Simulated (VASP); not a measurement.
# Li2NiP2O7 (P-1) in VASP: single point with PBEsol+U

Aim: the single point of Li2NiP2O7 with PBEsol+U.

All numbers are computed with VASP 6.6.1; they aren't measurements. Logs are shortened: lines on timing, memory, paths and dates and some standing lists are left out, and cuts for length are marked.

### Step 1. The cell of the first run

The typed cell holds 24 atoms: a = 5.218 Å, b = 6.548 Å, c = 8.702 Å, α = 111.11°, β = 97.34°, γ = 104.53°.

### Step 2. Single point, PBEsol+U, collinear spin, ferromagnetic start

Input file INCAR:

```
  PREC = Accurate
  ENCUT = 520
  EDIFF = 1E-7
  ISMEAR = -1
  SIGMA = 0.02
  LREAL = Auto
  LASPH = True
  NELM = 150
  ALGO = Normal
  ISIF = 2
  LWAVE = False
  LCHARG = False
  ISPIN = 2
  MAGMOM = 2 2 0 0 0 0 0 0 0 0 0 0 0 0 0 0 0 0 0 0 0 0 0 0
  LORBIT = 11
  LMAXMIX = 4
  LDAU = True
  LDAUTYPE = 2
  LDAUL = 2 -1 -1 -1
  LDAUU = 5 0 0 0
  LDAUJ = 0 0 0 0
  LDAUPRINT = 1
  GGA = PS
  NBANDS = 90
  KPAR = 4
```

Input file KPOINTS:

```
Automatic mesh
0
Gamma
  4 4 3
```

Input file POSCAR:

```
Li2NiP2O7
1.0
    5.2181518387      0.0000000000      0.0000000000
   -1.6428278064      6.3386960831      0.0000000000
   -1.1120433245     -3.5261183029      7.8774679667
Ni P O Li
2 4 14 4
Direct
    0.9069649906      0.4003169740      0.6311268530
    0.0930350094      0.5996830260      0.3688731470
    0.7593816907      0.8505875730      0.6230076886
    0.4090843792      0.3249343602      0.1195439752
    0.5909156208      0.6750656398      0.8804560248
    0.2406183093      0.1494124270      0.3769923114
    0.9178811611      0.1051428883      0.6717993985
    0.9472982626      0.6982054964      0.5872376289
    0.6966030991      0.4841990660      0.2187796789
    0.8054824397      0.5454359992      0.8661804791
    0.5916395900      0.8149885404      0.0616493344
    0.4966192007      0.2381681807      0.5170517946
    0.3129066947      0.1373243081      0.1990249631
    0.6870933053      0.8626756919      0.8009750369
    0.5033807993      0.7618318193      0.4829482054
    0.4083604100      0.1850114596      0.9383506656
    0.1945175603      0.4545640008      0.1338195209
    0.3033969009      0.5158009340      0.7812203211
    0.0527017374      0.3017945036      0.4127623711
    0.0821188389      0.8948571117      0.3282006015
    0.8129678993      0.2883038188      0.9605952850
    0.6897147445      0.7999876498      0.2735549614
    0.3102852555      0.2000123502      0.7264450386
    0.1870321007      0.7116961812      0.0394047150
```

Potentials or basis: VASP PAW PBE potentials, release 64 (Ni, P, O, Li_sv).

Launch:

```console
> cat potpaw_PBE.64/Ni/POTCAR potpaw_PBE.64/P/POTCAR potpaw_PBE.64/O/POTCAR potpaw_PBE.64/Li_sv/POTCAR > POTCAR
> mpirun -np 4 vasp_std > vasp.out
```

OUTCAR:

```text
PREC = Accurate
   ENCUT = 520
   EDIFF = 1E-7
   ISMEAR = -1
   LREAL = Auto
   LASPH = True
   NELM = 150
   ISIF = 2
   ISPIN = 2
   LORBIT = 11
   GGA = PS

 ion  position               nearest neighbor table
   1  0.907  0.400  0.631-  12 2.06  19 2.08   8 2.08  18 2.09   7 2.10  10 2.12
   2  0.093  0.600  0.369-  15 2.06   8 2.08  19 2.08   9 2.09  20 2.10  17 2.12
   3  0.759  0.851  0.623-  15 1.51   7 1.53   8 1.55  14 1.62
   4  0.409  0.325  0.120-  16 1.51   9 1.52  17 1.56  13 1.62  21 2.68
   5  0.591  0.675  0.880-  11 1.51  18 1.52  10 1.56  14 1.62  24 2.68
   6  0.241  0.149  0.377-  12 1.51  20 1.53  19 1.55  13 1.62
   7  0.918  0.105  0.672-   3 1.53  23 1.92   1 2.10
   8  0.947  0.698  0.587-   3 1.55   2 2.08   1 2.08
   9  0.697  0.484  0.219-   4 1.52  22 1.96   2 2.09
  10  0.805  0.545  0.866-   5 1.56  24 2.09   1 2.12  21 2.13
  11  0.592  0.815  0.062-   5 1.51  22 1.89  24 2.01
  12  0.497  0.238  0.517-   6 1.51   1 2.06  23 2.23
  13  0.313  0.137  0.199-   6 1.62   4 1.62
  14  0.687  0.863  0.801-   3 1.62   5 1.62
  15  0.503  0.762  0.483-   3 1.51   2 2.06  22 2.23
  16  0.408  0.185  0.938-   4 1.51  23 1.89  21 2.01
  17  0.195  0.455  0.134-   4 1.56  21 2.09   2 2.12  24 2.13
  18  0.303  0.516  0.781-   5 1.52  23 1.96   1 2.09
  19  0.053  0.302  0.413-   6 1.55   1 2.08   2 2.08
  20  0.082  0.895  0.328-   6 1.53  22 1.92   2 2.10
  21  0.813  0.288  0.961-  16 2.01  17 2.09  10 2.13   4 2.68
  22  0.690  0.800  0.274-  11 1.89  20 1.92   9 1.96  15 2.23
  23  0.310  0.200  0.726-  16 1.89   7 1.92  18 1.96  12 2.23
  24  0.187  0.712  0.039-  11 2.01  10 2.09  17 2.13   5 2.68

  LATTYP: Found a triclinic cell.
 ALAT       =     8.8064981851
 B/A-ratio  =     0.9901417584
 C/A-ratio  =     1.0606808268
 COS(alpha) =     0.0113881189
 COS(beta)  =     0.4464986381
 COS(gamma) =     0.8227528255

  Lattice vectors:

 A1 = (  -2.7548711309,   2.8125777802,   7.8774679667)
 A2 = (   2.4632807078,   2.8125777802,   7.8774679667)
 A3 = (  -6.8609796451,   6.3386960831,   0.0000000000)

Analysis of symmetry for initial positions (statically):
=====================================================================
 Subroutine PRICEL returns:
 Original cell was already a primitive cell.

 Routine SETGRP: Setting up the symmetry group for a
 triclinic supercell.

 Subroutine GETGRP returns: Found  2 space group operations
[... 280 lines left out ...]
  o =  1.0245  v = -0.2907 -0.1860  0.1502 -0.7737 -0.5096  0.0000  0.0000  0.0000  0.0000  0.0000      0.0000  0.0000  0.0000  0.0000  0.0000  0.0000  0.0000  0.0000  0.0000  0.0000
  o =  1.0249  v =  0.1934  0.1604  0.5771 -0.4269  0.6493  0.0000  0.0000  0.0000  0.0000  0.0000      0.0000  0.0000  0.0000  0.0000  0.0000  0.0000  0.0000  0.0000  0.0000  0.0000

 number of electron     136.0000011 magnetization       4.0000000

 Free energy of the ion-electron system (eV)
  ---------------------------------------------------
  ext. energy  EPLUGINS =         0.00000000
  ---------------------------------------------------
  free energy    TOTEN  =      -162.99300575 eV

  energy without entropy =     -162.99300575  energy(sigma->0) =     -162.99300575

 E-fermi :   2.3432     XC(G=0): -10.0691

 val. band max:        1.8970104390   @ k =   0.5000   0.0000   0.3333
 cond. band min:       5.5478310007   @ k =   0.0000   0.0000   0.0000
 fundamental gap:      3.6508205617
 Fermi energy:         2.3431673407

 spin component 1

 k-point     1 :       0.0000    0.0000    0.0000
  band No.  band energies     occupation
      1     -40.7371      1.00000
      2     -40.7258      1.00000
      3     -39.9621      1.00000
      4     -39.9620      1.00000
      5     -19.1634      1.00000
      6     -19.0078      1.00000
[... 3977 lines left out ...]
     79      10.8596      0.00000
     80      11.0551      0.00000

 [... further k-points ...]

 [bands above 80 left out]

------------------------ aborting loop because EDIFF is reached ----------------------------------------

  FORCE on cell =-STRESS in cart. coord.  units (eV):
  Direction    XX          YY          ZZ          XY          YZ          ZX
  --------------------------------------------------------------------------------------
  -------------------------------------------------------------------------------------
  Total       -6.2948763     -5.1368850     -4.9459583      0.2769063      0.7688604      0.2904827
  in kB      -38.7074442    -31.5869095    -30.4128936      1.7027081      4.7277533      1.7861897
  external PRESSURE =     -33.5690824 kB  Pullay stress =       0.0000000 kB

 VOLUME and BASIS-vectors are now :
 -----------------------------------------------------------------------------
  energy-cutoff  :      520.00
  volume of cell :      260.56
      direct lattice vectors                 reciprocal lattice vectors
     5.218151839  0.000000000  0.000000000     0.191638732  0.049667855  0.049285545
    -1.642827806  6.338696083  0.000000000     0.000000000  0.157761153  0.070617169
    -1.112043325 -3.526118303  7.877467967     0.000000000  0.000000000  0.126944344

 POSITION                                       TOTAL-FORCE (eV/Angst)
 -----------------------------------------------------------------------------------
      3.37319      0.31206      4.97168         0.036399     -0.021247     -0.000046
     -0.90991      2.50052      2.90579        -0.036399      0.021247      0.000046
      1.87239      3.19482      4.90772        -0.000026      0.006384      0.026971
      1.46792      1.63813      0.94170         0.026274     -0.032506     -0.014941
      0.99537      1.17444      6.93576        -0.026274      0.032506      0.014941
      0.59089     -0.38224      2.96974         0.000026     -0.006384     -0.026971
[... 16 lines left out ...]
      0.48269     -1.29371      5.72255         0.014048     -0.002466     -0.011864
     -0.23705      4.37228      0.31041        -0.014037     -0.004945      0.012565
 -----------------------------------------------------------------------------------
    total drift:                               -0.000000      0.000000     -0.000000

  FREE ENERGIE OF THE ION-ELECTRON SYSTEM (eV)
  ---------------------------------------------------
  free  energy   TOTEN  =      -162.9930057499 eV

  energy  without entropy=     -162.9930057498  energy(sigma->0) =     -162.99300575

 total charge

# of ion       s       p       d       tot
------------------------------------------
    1        0.295   0.371   8.143   8.810
    2        0.295   0.371   8.143   8.810
    3        0.910   1.497   0.000   2.407
    4        0.913   1.505   0.000   2.417
    5        0.913   1.505   0.000   2.417
    6        0.910   1.497   0.000   2.407
[... 16 lines left out ...]
   23        2.020   0.059   0.000   2.079
   24        2.009   0.040   0.000   2.050
--------------------------------------------------
tot         34.087  57.256  16.287 107.630

 magnetization (x)

# of ion       s       p       d       tot
------------------------------------------
    1        0.005   0.005   1.796   1.806
    2        0.005   0.005   1.796   1.806
    3        0.003   0.006   0.000   0.009
    4        0.001   0.003   0.000   0.004
    5        0.001   0.003   0.000   0.004
    6        0.003   0.006   0.000   0.009
[... 16 lines left out ...]
   23       -0.000  -0.000   0.000  -0.000
   24        0.000   0.000   0.000   0.000
--------------------------------------------------
tot          0.070   0.306   3.592   3.968
```

OSZICAR:

```text
N       E                     dE             d eps       ncg     rms          rms(c)
DAV:   1     0.149391094525E+04    0.14939E+04   -0.63695E+04  9384   0.160E+03
DAV:   2     0.336702901294E+02   -0.14602E+04   -0.13500E+04 10168   0.439E+02
DAV:   3    -0.163824092865E+03   -0.19749E+03   -0.19337E+03 10548   0.173E+02
[... 16 lines left out ...]
DAV:  20    -0.162993003019E+03   -0.12815E-05   -0.83383E-07 11712   0.973E-03    0.274E-03
DAV:  21    -0.162993004047E+03   -0.10282E-05   -0.76414E-07 10096   0.918E-03    0.223E-03
DAV:  22    -0.162993004689E+03   -0.64151E-06   -0.55368E-07  8680   0.680E-03    0.164E-03
DAV:  23    -0.162993005378E+03   -0.68916E-06   -0.88167E-07  9464   0.105E-02    0.117E-03
DAV:  24    -0.162993005659E+03   -0.28038E-06   -0.71740E-07  8832   0.656E-03    0.862E-04
DAV:  25    -0.162993005750E+03   -0.91326E-07   -0.18987E-07  7704   0.323E-03
   1 F= -.16299301E+03 E0= -.16299301E+03  d E =-.243837E-10  mag=     4.0000
```

Wall time 17 min (4 MPI ranks of Intel Xeon Platinum 8488C (Sapphire Rapids), shared host); peak memory 0.98 GiB.

What came out:

| Item | Value |
| --- | --- |
| Free energy | -162.9930 eV |
| Largest force | 0.252 eV/Å |
| Band gap on the k mesh | 3.65 eV, indirect (least direct gap 3.67 eV) |
| Net moment | 4.00 μB per cell |
| Site moments | Ni +1.81; P +0.01, +0.00; O +0.03, +0.06, +0.02, +0.01, +0.00; Li +0.00, -0.00 μB |
| Valence electrons inside the program's atomic spheres | Ni 8.81; P 2.41, 2.42; O 5.15, 5.12, 5.16, 5.14, 5.21; Li 2.05, 2.08 |

Forces on the atoms (eV/Å):
```
Ni   0.036 -0.021  0.000
Ni  -0.036  0.021  0.000
P    0.000  0.006  0.027
P    0.026 -0.033 -0.015
P   -0.026  0.033  0.015
P    0.000 -0.006 -0.027
O   -0.064  0.186 -0.032
O    0.119 -0.185 -0.122
O    0.161  0.003  0.130
O    0.096 -0.010 -0.153
O    0.009  0.017  0.001
O    0.201  0.073  0.109
O   -0.023  0.030  0.026
O    0.023 -0.030 -0.026
O   -0.201 -0.073 -0.109
O   -0.009 -0.017 -0.001
O   -0.096  0.010  0.153
O   -0.161 -0.003 -0.130
O   -0.119  0.185  0.122
O    0.064 -0.186  0.032
Li   0.014  0.005 -0.013
Li  -0.014  0.002  0.012
Li   0.014 -0.002 -0.012
Li  -0.014 -0.005  0.013
```

Eigenvalues of the final occupation matrices:
```tsv
site	spin	trace	eigenvalues
site 1 d	1	4.98	0.98 0.98 0.98 1.02 1.03
site 1 d	2	3.18	0.12 0.14 0.97 0.98 0.98
site 2 d	1	4.98	0.98 0.98 0.98 1.02 1.03
site 2 d	2	3.18	0.12 0.14 0.97 0.98 0.98
```

Caveat: the cutoff is under 1.25 times the usual one of these potentials, so pressure, stress and relaxed cells hold a basis-set (Pulay) error; the PAW data sets were made with another functional, which shifts forces and pressure a little.
